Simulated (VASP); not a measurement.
# CoSi with r2SCAN: from relaxation to properties, part 3 of 7

Wanted: the relaxed cell of CoSi and its properties. The start is a cell from a database of measured crystal structures.

VASP 6.6.1; r2SCAN, spin-polarised from a ferromagnetic start; plane waves and PAW (Co, Si).

Still holding for the runs below: The k-mesh is coarse for a metal.

So far. Step 2 (Full relaxation (r2SCAN)): It ends with a largest force of 0.008 eV/Å and a pressure of -0.03 GPa. The volume lies -3.7 % from that of the database's start, which holds the thermal and zero-point expansion of its experiment. Step 3 (Second relaxation): It ends with a largest force of 0.008 eV/Å and a pressure of -0.07 GPa. The volume moved by under 0.01 %: the run met its threshold at the first step.

The database entry behind the starting cell differs from later determinations by our own check (0.1 to 0.3 % short, probably kX units), so it need not match the best structure at ambient conditions.

## Step 4: Density, ELF and potential (r2SCAN)

A single point on the relaxed cell gives a clean self-consistent state, with density, ELF and potential written out.

INCAR

```
SYSTEM = CoSi
PREC = Accurate
ENCUT = 400
EDIFF = 1E-06
NELM = 100
ISMEAR = 0
SIGMA = 0.05
LREAL = .FALSE.
ALGO = Normal
METAGGA = R2SCAN
LASPH = .TRUE.
NBANDS = 43
ISPIN = 2
MAGMOM = 2 2 2 2 0 0 0 0
LMAXMIX = 4
LORBIT = 11
LWAVE = .FALSE.
LCHARG = .TRUE.
ISIF = 2
LELF = .TRUE.
LVHAR = .TRUE.
```

POSCAR

```
CoSi
1.0
    4.3819223928      0.0000000000      0.0000000000
    0.0000000000      4.3819223928      0.0000000000
    0.0000000000      0.0000000000      4.3819223928
Co Si
4 4
Direct
    0.1457834734      0.1457834734      0.1457834734
    0.3542165266      0.8542165266      0.6457834734
    0.6457834734      0.3542165266      0.8542165266
    0.8542165266      0.6457834734      0.3542165266
    0.8436127165      0.8436127165      0.8436127165
    0.6563872835      0.1563872835      0.3436127165
    0.3436127165      0.6563872835      0.1563872835
    0.1563872835      0.3436127165      0.6563872835
```

KPOINTS

```
Automatic mesh
0
Gamma
5 5 5
0 0 0
```

The projector-augmented-wave data sets are Co and Si (PBE family, release 64).

Started as:

```bash
$ mpirun -np 4 vasp_std
```

What it wrote:

```text
[banner, memory and clock lines left out]
running    4 mpi-ranks, on    1 nodes
 distrk:  each k-point on    4 cores,    1 groups
 distr:  one band on    1 cores,    4 groups

 POSCAR found type information on POSCAR CoSi
 POSCAR found :  2 types and       8 ions
 [... a notice as in an earlier step ...]

 LDA part: xc-table for (None), standard interpolation
|                                                                             |
|           W    W    AA    RRRRR   N    N  II  N    N   GGGG   !!!           |
|           W    W   A  A   R    R  NN   N  II  NN   N  G    G  !!!           |
|           W    W  A    A  R    R  N N  N  II  N N  N  G       !!!           |
|           W WW W  AAAAAA  RRRRR   N  N N  II  N  N N  G  GGG   !            |
|           WW  WW  A    A  R   R   N   NN  II  N   NN  G    G                |
|           W    W  A    A  R    R  N    N  II  N    N   GGGG   !!!           |
|                                                                             |
|     The number of bands has been changed from the values supplied in        |
|     The orbitals not found in the WAVECAR file will be initialized with     |
|     random numbers, which is usually adequate. For correlated               |
|     calculations, however, you should redo the groundstate calculation.     |
|     I found NBANDS = 43. Now, NBANDS = 44.                                  |
|                                                                             |

 POSCAR, INCAR and KPOINTS ok, starting setup
 FFT: planning ... GRIDC
 FFT: planning ... GRID_SOFT
 FFT: planning ... GRID
 WAVECAR not read
 entering main loop
       N       E                     dE             d eps       ncg     rms          rms(c)
DAV:   1     0.287891814553E+03    0.28789E+03   -0.18224E+04  1936   0.115E+03
DAV:   2    -0.743815200553E+02   -0.36227E+03   -0.33449E+03  1948   0.292E+02
DAV:   3    -0.102436783201E+03   -0.28055E+02   -0.26276E+02  2152   0.965E+01
DAV:   4    -0.103215924818E+03   -0.77914E+00   -0.77407E+00  2284   0.157E+01
DAV:   5    -0.103243606009E+03   -0.27681E-01   -0.27675E-01  2552   0.262E+00    0.337E+01
DAV:   6    -0.104269249978E+03   -0.10256E+01   -0.75528E+01  2240   0.127E+02    0.312E+01
DAV:   7    -0.915138218599E+02    0.12755E+02   -0.31790E+01  2228   0.841E+01    0.873E+00
DAV:   8    -0.920017143449E+02   -0.48789E+00   -0.26621E+00  2620   0.978E+00    0.484E+00
DAV:   9    -0.919590966695E+02    0.42618E-01   -0.26671E-01  2580   0.609E+00    0.208E+00
DAV:  10    -0.919597264097E+02   -0.62974E-03   -0.63855E-02  2620   0.224E+00    0.684E-01
DAV:  11    -0.919600200509E+02   -0.29364E-03   -0.58596E-03  2916   0.102E+00    0.300E-01
DAV:  12    -0.919607728501E+02   -0.75280E-03   -0.14052E-03  2776   0.454E-01    0.150E-01
DAV:  13    -0.919608085911E+02   -0.35741E-04   -0.24823E-04  2532   0.132E-01    0.618E-02
DAV:  14    -0.919608443853E+02   -0.35794E-04   -0.66852E-05  2292   0.905E-02    0.264E-02
DAV:  15    -0.919608538946E+02   -0.95094E-05   -0.73787E-06  2236   0.217E-02    0.865E-03
DAV:  16    -0.919608555925E+02   -0.16978E-05   -0.10096E-06  1160   0.860E-03    0.267E-03
DAV:  17    -0.919608556905E+02   -0.98052E-07   -0.29723E-07  1088   0.366E-03
   1 F= -.91960856E+02 E0= -.91960421E+02  d E =-.869186E-03  mag=    -0.0001
```

It took 88 s on 4 MPI ranks of Intel Xeon Platinum 8375C at 2.90GHz (Ice Lake), shared host; peak memory 0.55 GiB; 5.8 min of CPU time.

Parts of OUTCAR (step 4):

```text
 Found     11 irreducible k-points:

   k-points           NKPTS =     11   k-points in BZ     NKDIM =     11   number of bands    NBANDS=     44

   NELECT =      52.0000    total number of electrons

 E-fermi :  12.5544

 spin component 1
 k-point     1 :       0.0000    0.0000    0.0000
  band No.  band energies     occupation
    ...
     23      11.6661      1.00000
     24      11.6661      1.00000
     25      12.5417      0.63971
     26      12.5417      0.63971
     27      12.5417      0.63971
     28      15.4083      0.00000
     29      15.4083      0.00000
     30      15.4083      0.00000
     31      15.6885      0.00000
     32      15.6885      0.00000
    ...

 k-point     5 :       0.4000    0.2000    0.0000
  band No.  band energies     occupation
    ...
     22      11.2701      1.00000
     23      11.6100      1.00000
     24      11.7298      1.00000
     25      11.9989      1.00000
     26      12.2019      1.00000
     27      13.7323      0.00000
     28      14.2242      0.00000
     29      14.4104      0.00000
     30      14.9199      0.00000
     31      15.5228      0.00000
    ...

 k-point     6 :      -0.2000    0.4000    0.0000
  band No.  band energies     occupation
    ...
     22      11.2673      1.00000
     23      11.6457      1.00000
     24      11.7682      1.00000
     25      12.0202      1.00000
     26      12.2709      1.00000
     27      13.4232      0.00000
     28      13.8500      0.00000
     29      14.7350      0.00000
     30      15.0649      0.00000
     31      15.6153      0.00000
    ...

 spin component 2
 k-point     1 :       0.0000    0.0000    0.0000
  band No.  band energies     occupation
    ...
     23      11.6661      1.00000
     24      11.6661      1.00000
     25      12.5417      0.64036
     26      12.5417      0.64036
     27      12.5417      0.64036
     28      15.4083      0.00000
     29      15.4083      0.00000
     30      15.4083      0.00000
     31      15.6884      0.00000
     32      15.6884      0.00000
    ...

  Total       -0.0370911     -0.0370911     -0.0370911     -0.0000000      0.0000000      0.0000000
  in kB       -0.7062945     -0.7062945     -0.7062945     -0.0000000      0.0000000      0.0000000
  external PRESSURE =      -0.7062945 kB  Pullay stress =       0.0000000 kB

 POSITION                                       TOTAL-FORCE (eV/Angst)
 -----------------------------------------------------------------------------------
      0.63881      0.63881      0.63881         0.000240      0.000240      0.000240
      1.55215      3.74311      2.82977        -0.000240     -0.000240      0.000240
      2.82977      1.55215      3.74311         0.000240     -0.000240     -0.000240
      3.74311      2.82977      1.55215        -0.000240      0.000240     -0.000240
      3.69665      3.69665      3.69665         0.004871      0.004871      0.004871
      2.87624      0.68528      1.50568        -0.004871     -0.004871      0.004871
      1.50568      2.87624      0.68528         0.004871     -0.004871     -0.004871
      0.68528      1.50568      2.87624        -0.004871      0.004871     -0.004871
 -----------------------------------------------------------------------------------
    total drift:                                0.000000      0.000000      0.000000

  FREE ENERGIE OF THE ION-ELECTRON SYSTEM (eV)
  ---------------------------------------------------
  free  energy   TOTEN  =       -91.9608556905 eV

  energy  without entropy=      -91.9599865044  energy(sigma->0) =      -91.96042110

 magnetization (x)
# of ion       s       p       d       tot
------------------------------------------
    1        0.000   0.000  -0.000  -0.000
    2        0.000   0.000  -0.000  -0.000
    3        0.000   0.000  -0.000  -0.000
    4        0.000   0.000  -0.000  -0.000
    5        0.000   0.000   0.000   0.000
    6        0.000   0.000   0.000   0.000
    7        0.000   0.000   0.000   0.000
    8        0.000   0.000   0.000   0.000
--------------------------------------------------
tot          0.000   0.000  -0.000  -0.000

[... 17 parts as in an earlier step ...]

[... 1 further part left out ...]
```

With spin, VASP writes an ELF for each channel.

This step gave:

| Property | Result |
| --- | --- |
| electronic steps | 17 |
| bands | 44 |
| pressure | -0.07063 GPa |

Valence electrons inside each PAW sphere by angular momentum. Sphere charges, by row:

| atom | s (e) | p (e) | d (e) | tot (e) |
| --- | --- | --- | --- | --- |
| Co1 | 0.47 | 0.686 | 7.595 | 8.75 |
| Co2 | 0.47 | 0.686 | 7.595 | 8.75 |
| Co3 | 0.47 | 0.686 | 7.595 | 8.75 |
| Co4 | 0.47 | 0.686 | 7.595 | 8.75 |
| Si5 | 0.711 | 0.913 | 0 | 1.624 |
| Si6 | 0.711 | 0.913 | 0 | 1.624 |
| Si7 | 0.711 | 0.913 | 0 | 1.624 |
| Si8 | 0.711 | 0.913 | 0 | 1.624 |

Electrostatic potential energy in the ac plane at fractional y = 0.146, with atoms of Co and Si within 0.2 Å of it. With pseudopotentials it is smooth inside the atoms' cores, unlike the true potential.

Values in eV, 14 rows by 14 columns, each cell a mean:
```
 -4  -7  -8  -6  -2   0   0  -1  -4  -6  -4  -2  -1  -1
 -1  -3  -3  -2   0   0   0  -2  -6  -8  -6  -3  -1  -1
 -3  -4  -5  -4  -2   0   0  -2  -5  -7  -6  -3  -1  -1
 -5  -8 -10  -8  -5  -2   0  -1  -2  -3  -3  -2  -1  -2
 -6 -10 -14 -11  -6  -2  -1   0  -1  -2  -1  -1  -1  -2
 -5  -8 -10  -8  -5  -2  -1  -3  -5  -6  -5  -3  -1  -1
 -2  -4  -5  -4  -2  -1  -3  -8 -18 -25 -19  -8  -3  -1
 -1  -1  -2  -1   0  -1  -6 -27 -59 -76 -61 -27  -7  -2
 -2  -5  -6  -4  -2  -2  -8 -43 -83 -93 -84 -43 -10  -3
-10 -22 -28 -18  -7  -4  -8 -41 -80 -92 -80 -40  -9  -5
-28 -63 -77 -54 -19  -5  -6 -21 -47 -62 -48 -20  -7  -7
-43 -86 -93 -77 -28  -6  -3  -6 -13 -19 -14  -6  -4  -9
-33 -73 -86 -63 -22  -4   0  -1  -3  -4  -3  -2  -2  -7
-15 -33 -43 -28 -10  -1   0   0  -1  -2  -2  -1  -1  -4
```
Columns run along a (4.4 Å; values clipped at the 3rd and 97th percentile), rows up along c (4.4 Å). Atoms in or near the plane, at fractional coordinates: Co at (0.15, 0.15), Si at (0.66, 0.34).

ELF of up spins in the ac plane at fractional y = 0.146, with atoms of Co and Si within 0.2 Å of it. It is the smooth field of the valence electrons, not physical close to the nuclei.

Values, 14 rows by 14 columns, each cell a mean:
```
0.28 0.26 0.25 0.24 0.24 0.28 0.26 0.20 0.22 0.28 0.33 0.38 0.44 0.38
0.44 0.41 0.41 0.40 0.40 0.36 0.26 0.18 0.20 0.26 0.33 0.39 0.46 0.48
0.54 0.57 0.59 0.58 0.52 0.42 0.31 0.21 0.20 0.25 0.32 0.39 0.45 0.49
0.51 0.56 0.62 0.63 0.56 0.43 0.35 0.28 0.26 0.28 0.33 0.36 0.40 0.43
0.42 0.51 0.63 0.65 0.57 0.43 0.38 0.39 0.41 0.42 0.41 0.36 0.32 0.33
0.38 0.51 0.64 0.66 0.57 0.45 0.43 0.53 0.60 0.60 0.53 0.40 0.29 0.28
0.39 0.53 0.63 0.63 0.54 0.48 0.52 0.61 0.62 0.58 0.50 0.43 0.34 0.31
0.39 0.43 0.47 0.48 0.47 0.51 0.59 0.55 0.38 0.24 0.25 0.39 0.47 0.42
0.33 0.29 0.29 0.29 0.34 0.51 0.63 0.48 0.19 0.07 0.16 0.43 0.58 0.49
0.26 0.16 0.12 0.15 0.25 0.46 0.65 0.54 0.23 0.09 0.23 0.54 0.64 0.46
0.15 0.04 0.01 0.05 0.19 0.39 0.61 0.64 0.46 0.33 0.45 0.62 0.57 0.37
0.08 0.01 0.00 0.01 0.13 0.30 0.49 0.63 0.62 0.59 0.61 0.60 0.43 0.26
0.09 0.02 0.00 0.02 0.12 0.22 0.37 0.49 0.53 0.55 0.53 0.49 0.34 0.22
0.17 0.10 0.07 0.10 0.15 0.21 0.30 0.32 0.34 0.37 0.39 0.41 0.36 0.25
```
Columns run along a (4.4 Å), rows up along c (4.4 Å). Atoms in or near the plane, at fractional coordinates: Co at (0.15, 0.15), Si at (0.66, 0.34).

Valence density in the ac plane at fractional y = 0.146, with atoms of Co and Si within 0.2 Å of it. It is the smooth field of the valence electrons, not physical close to the nuclei.

Ten steps, logarithmic in the rise over the least value, from '0' (-0.1 e/Å³) to '9' (8.6 e/Å³), each cell a mean:
```
44443333344333
33333333444433
33333333444333
33444333343333
33444333333333
33444333333333
33333334443333
33333334323333
34443343202333
56654443202444
68986444333444
79996433344444
78986333333334
57764333333333
```
Columns run along a (4.4 Å), rows up along c (4.4 Å). Atoms in or near the plane, at fractional coordinates: Co at (0.15, 0.15), Si at (0.66, 0.34).

In this run the pressure is -0.07 GPa, small enough to go on.

(Part 3 of 7 ends here.)

[Lines on the potential files, build, host, timing and source positions are cut from VASP's logs without a mark.]

[Logs are printed without paths, hosts, clocks, repeated set-up lines and the standing remarks that a program may print on its own settings, such as how far it seeks lower states.]

[Hosts, paths, dates, database ids (printed as entryN), source tags and the programs' standing remarks are cut or masked in the printed files.]

[A measured line is paired with the nearest computed mode of its activity, which favours agreement.]

[In band tables of VASP the shares of atoms and orbitals are scaled to a sum of 1 inside the atoms' spheres.]
